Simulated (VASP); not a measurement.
# Ta2Se (base) (P4/nmm) in VASP: notebook, part 2 of 2

VASP 6.6.1.

### 4 Single point, PBEsol+D3(BJ)

INCAR reads:

```
PREC = Accurate
ENCUT = 520
EDIFF = 1E-6
ISMEAR = 0
SIGMA = 0.1
LREAL = False
LASPH = True
NELM = 100
ALGO = Normal
ISIF = 2
LWAVE = False
LCHARG = False
GGA = PS
IVDW = 12
NBANDS = 37
```

KPOINTS reads:

```
regular mesh
0
Gamma
  10 10 4
```

POSCAR reads:

```
Ta2Se
1.0
    3.3289290382      0.0000000000      0.0000000000
    0.0000000000      3.3289290382      0.0000000000
    0.0000000000      0.0000000000      9.3174752589
Ta Se
4 2
Direct
    0.5000000000      0.0000000000      0.7434755987
    0.0000000000      0.5000000000      0.2565244013
    0.5000000000      0.0000000000      0.0804159913
    0.0000000000      0.5000000000      0.9195840087
    0.5000000000      0.0000000000      0.3809437683
    0.0000000000      0.5000000000      0.6190562317
```

Potentials or basis: VASP PAW PBE potentials, release 64 (Ta_pv, Se).

The run is started by

```sh
cat potpaw_PBE.64/Ta_pv/POTCAR potpaw_PBE.64/Se/POTCAR > POTCAR
mpirun -np 1 vasp_std > vasp.out
```

OUTCAR:

```text
PREC = Accurate
   ENCUT = 520
   EDIFF = 1E-6
   ISMEAR = 0
   LREAL = False
   LASPH = True
   NELM = 100
   ISIF = 2
   GGA = PS
   IVDW = 12
 IVDW          = 12

 ion  position               nearest neighbor table
   1  0.500  0.000  0.743-   6 2.62   6 2.62   6 2.62   6 2.62   4 2.87   4 2.87   4 2.87   4 2.87
                             3 3.14
   2  0.000  0.500  0.257-   5 2.62   5 2.62   5 2.62   5 2.62   3 2.87   3 2.87   3 2.87   3 2.87
                             4 3.14
   3  0.500  0.000  0.080-   4 2.79   4 2.79   4 2.79   4 2.79   5 2.80   2 2.87   2 2.87   2 2.87
                             2 2.87   1 3.14
   4  0.000  0.500  0.920-   3 2.79   3 2.79   3 2.79   3 2.79   6 2.80   1 2.87   1 2.87   1 2.87
                             1 2.87   2 3.14
   5  0.500  0.000  0.381-   2 2.62   2 2.62   2 2.62   2 2.62   3 2.80
   6  0.000  0.500  0.619-   1 2.62   1 2.62   1 2.62   1 2.62   4 2.80

  LATTYP: Found a simple tetragonal cell.
 ALAT       =     3.3289290382
 C/A-ratio  =     2.7989407861

  Lattice vectors:

 A1 = (   3.3289290382,   0.0000000000,   0.0000000000)
 A2 = (   0.0000000000,   3.3289290382,   0.0000000000)
 A3 = (   0.0000000000,   0.0000000000,   9.3174752589)

Analysis of symmetry for initial positions (statically):
=====================================================================
 Subroutine PRICEL returns:
 Original cell was already a primitive cell.

 Routine SETGRP: Setting up the symmetry group for a
 simple tetragonal supercell.

 Subroutine GETGRP returns: Found 16 space group operations
 (whereof  8 operations were pure point group operations)
 out of a pool of 16 trial point group operations.

The static configuration has the point symmetry D_2d.
 The point group associated with its full space group is D_4h.

Analysis of symmetry for dynamics (positions and initial velocities):
=====================================================================
 Subroutine PRICEL returns:
 Original cell was already a primitive cell.

 Routine SETGRP: Setting up the symmetry group for a
 simple tetragonal supercell.

 Subroutine GETGRP returns: Found 16 space group operations
 (whereof  8 operations were pure point group operations)
 out of a pool of 16 trial point group operations.

The dynamic configuration has the point symmetry D_2d.
 The point group associated with its full space group is D_4h.

 Subroutine INISYM returns: Found 16 space group operations
 (whereof  8 operations are pure point group operations),
 and found     1 'primitive' translations

----------------------------------------------------------------------------------------

                                     Primitive cell

  volume of cell :     103.2541

  direct lattice vectors                    reciprocal lattice vectors
     3.328929038  0.000000000  0.000000000     0.300396911  0.000000000  0.000000000
     0.000000000  3.328929038  0.000000000     0.000000000  0.300396911  0.000000000
     0.000000000  0.000000000  9.317475259     0.000000000  0.000000000  0.107325211

  length of vectors
     3.328929038  3.328929038  9.317475259     0.300396911  0.300396911  0.107325211

  position of ions in fractional coordinates (direct lattice)
     0.500000000  0.000000000  0.743475599
     0.000000000  0.500000000  0.256524401
     0.500000000  0.000000000  0.080415991
[... 45 lines left out ...]
  0.400000  0.000000  0.000000      4.000000
  0.500000  0.000000  0.000000      2.000000
[... 16 lines left out ...]
  0.100000  0.000000  0.250000      8.000000
  0.200000  0.000000  0.250000      8.000000
 [... further k-points ...]
   k-points           NKPTS =     63   k-points in BZ     NKDIM =     63   number of bands    NBANDS=     37
   number of dos      NEDOS =    301   number of ions     NIONS =      6
   total plane-waves  NPLWV =  54880
   dimension x,y,z NGX =    28 NGY =   28 NGZ =   70
   dimension x,y,z NGXF=    56 NGYF=   56 NGZF=  140
   ions per type =               4   2
   NGX,Y,Z   is equivalent  to a cutoff of  13.98, 13.98, 12.49 a.u.
   NGXF,Y,Z  is equivalent  to a cutoff of  27.97, 27.97, 24.98 a.u.
 SYSTEM =  unknown system
   PREC   = accura    normal or accurate (medium, high low for compatibility)
   ISTART =      0    job   : 0-new  1-cont  2-samecut
   ICHARG =      2    charge: 1-file 2-atom 10-const
   ISPIN  =      1    spin polarized calculation?
   LNONCOLLINEAR =      F non collinear calculations
   LSORBIT =      F    spin-orbit coupling
   LASPH  =      T    aspherical Exc in radial PAW
   ENCUT  =  520.0 eV  38.22 Ry    6.18 a.u.   6.19  6.19 17.32*2*pi/ulx,y,z
   NELM   =    100;   NELMIN=  2; NELMDL= -5     # of ELM steps
   EDIFF  = 0.1E-05   stopping-criterion for ELM
   LREAL  =      F    real-space projection
   EDIFFG = 0.1E-04   stopping-criterion for IOM
   NSW    =      0    number of steps for IOM
   IBRION =     -1    ionic relax: 0-MD 1-quasi-New 2-CG
   NFREE  =      0    steps in history (QN), initial steepest desc. (CG)
   ISIF   =      2    stress and relaxation
   ISYM   =      2    0-nonsym 1-usesym 2-fastsym
   POTIM  = 0.5000    time-step for ionic-motion
   TEBEG  =    0.0;   TEEND  =   0.0 temperature during run
   PSTRESS=    0.0 pullay stress
   NELECT =      56.0000    total number of electrons
   NUPDOWN=      -1.0000    fix difference up-down
   EMIN   =  10.00;   EMAX   =-10.00  energy-range for DOS
   EFERMI =   0.00;   METHOD = LEGACY
   ISMEAR =     0;   SIGMA  =   0.10  broadening in eV -4-tet -1-fermi 0-gaus
   EFERMI_NEDOS =   21; number of points for ismear=-14 and -15
   IALGO  =     38    algorithm
   IMIX   =      4    mixing-type and parameters
     AMIX     =   0.40;   BMIX     =  1.00
     AMIX_MAG =   1.60;   BMIX_MAG =  1.00
  volume/ion in A,a.u.               =      17.21       116.13
  Fermi-wavevector in a.u.,A,eV,Ry     =   1.335063  2.522903 24.250929  1.782393
  Thomas-Fermi vector in A             =   2.463796
   LORBIT       =      0    0 simple, 1 ext, 2 COOP (PROOUT), +10 PAW based schemes
   GGA     = PS    functional components
   LHFCALC =     F    Hartree Fock is set to
   AEXX    =    0.0000 exact exchange contribution
   IVDW    =    12    specifies the selected vdW correction
   LEPSILON=     F    determine dielectric tensor
   LRPA    =     F    only Hartree local field effects (RPA)
 non-spin polarized calculation
 Gauss-broadening in eV      SIGMA  =   0.10
  energy-cutoff  :      520.00
  volume of cell :      103.25
 maximum number of plane-waves:      2808
 NGX is ok and might be reduce to    28
   NGX = 13   NGY = 13   NGZ = 35

 number of electron      55.9999992 magnetization

 Free energy of the ion-electron system (eV)
  ---------------------------------------------------
  ext. energy  EPLUGINS =         0.00000000
  ---------------------------------------------------
  free energy    TOTEN  =       -60.65567763 eV

  energy without entropy =      -60.64316530  energy(sigma->0) =      -60.64942146

 E-fermi :   7.1574     XC(G=0): -12.4067

 val. band max:        7.1486474176   @ k =   0.3000   0.0000   0.0000
 cond. band min:       7.1615047439   @ k =   0.1000   0.1000   0.2500
 fundamental gap:      0.0128573263
 Fermi energy:         7.1573551285

 k-point     1 :       0.0000    0.0000    0.0000
  band No.  band energies     occupation
      1     -27.7398      2.00000
      2     -27.7398      2.00000
      3     -27.7164      2.00000
      4     -27.7164      2.00000
      5     -27.6541      2.00000
      6     -27.6026      2.00000
[... 949 lines left out ...]
     36      10.1214      0.00000
     37      10.2539      0.00000

 [... further k-points ...]

------------------------ aborting loop because EDIFF is reached ----------------------------------------

 Edisp (eV)   -3.89192

 E8    (eV) :    -2.7802

  FORCE on cell =-STRESS in cart. coord.  units (eV):
  Direction    XX          YY          ZZ          XY          YZ          ZX
  --------------------------------------------------------------------------------------
  -------------------------------------------------------------------------------------
  Total       0.25551     0.25551     0.21197     0.00000     0.00000     0.00000
  in kB       3.96463     3.96463     3.28915     0.00000     0.00000     0.00000
  external pressure =        3.74 kB  Pullay stress =        0.00 kB

 VOLUME and BASIS-vectors are now :
 -----------------------------------------------------------------------------
  energy-cutoff  :      520.00
  volume of cell :      103.25
      direct lattice vectors                 reciprocal lattice vectors
     3.328929038  0.000000000  0.000000000     0.300396911  0.000000000  0.000000000
     0.000000000  3.328929038  0.000000000     0.000000000  0.300396911  0.000000000
     0.000000000  0.000000000  9.317475259     0.000000000  0.000000000  0.107325211

 POSITION                                       TOTAL-FORCE (eV/Angst)
 -----------------------------------------------------------------------------------
      1.66446      0.00000      6.92732        -0.000000      0.000000      0.020989
      0.00000      1.66446      2.39016         0.000000      0.000000     -0.020989
      1.66446      0.00000      0.74927        -0.000000      0.000000     -0.009144
      0.00000      1.66446      8.56820         0.000000     -0.000000      0.009144
      1.66446      0.00000      3.54943         0.000000      0.000000      0.042088
      0.00000      1.66446      5.76804         0.000000     -0.000000     -0.042088
 -----------------------------------------------------------------------------------
    total drift:                                0.000000      0.000000     -0.000000

  FREE ENERGIE OF THE ION-ELECTRON SYSTEM (eV)
  ---------------------------------------------------
  free  energy   TOTEN  =       -64.5475992041 eV

  energy  without entropy=      -64.5350868690  energy(sigma->0) =      -64.54134304
```

stdout:

```text
POSCAR found type information on POSCAR TaSe
 POSCAR found :  2 types and       6 ions
 scaLAPACK will be used
 -----------------------------------------------------------------------------
|                                                                             |
|                                                                             |
|     You enforced a specific xc type in the INCAR file but a different       |
|     I HOPE YOU KNOW WHAT YOU ARE DOING!                                     |
|                                                                             |
 -----------------------------------------------------------------------------

 LDA part: xc-table for (Slater+PW92), standard interpolation
 POSCAR, INCAR and KPOINTS ok, starting setup
 FFT: planning ... GRIDC
 FFT: planning ... GRID_SOFT
 FFT: planning ... GRID
 WAVECAR not read
 entering main loop
```

Wall time 2.2 min (1 thread of AMD EPYC 9R45 (Zen 5), shared host); peak memory 0.32 GiB.

What came out:

```yaml
Free_energy: -64.5476 eV
Pressure: 0.4 GPa
Largest_force: 0.042 eV/Å
Band_gap_on_the_k_mesh: zero (band 28 reaches 7.37 eV, above the bottom of band 29 at 6.99 eV)
Dispersion_energy_per_atom: -0.649 eV
```

Forces on the atoms (eV/Å):
```
Ta   0.000  0.000  0.021
Ta   0.000  0.000 -0.021
Ta   0.000  0.000 -0.009
Ta   0.000  0.000  0.009
Se   0.000  0.000  0.042
Se   0.000  0.000 -0.042
```

Caveat: the PAW data sets were made with another functional, which shifts forces and pressure a little; spin-orbit coupling is left out, which moves the levels of the heavy elements; pairwise dispersion overbinds metals, which lowers pressure and volume.
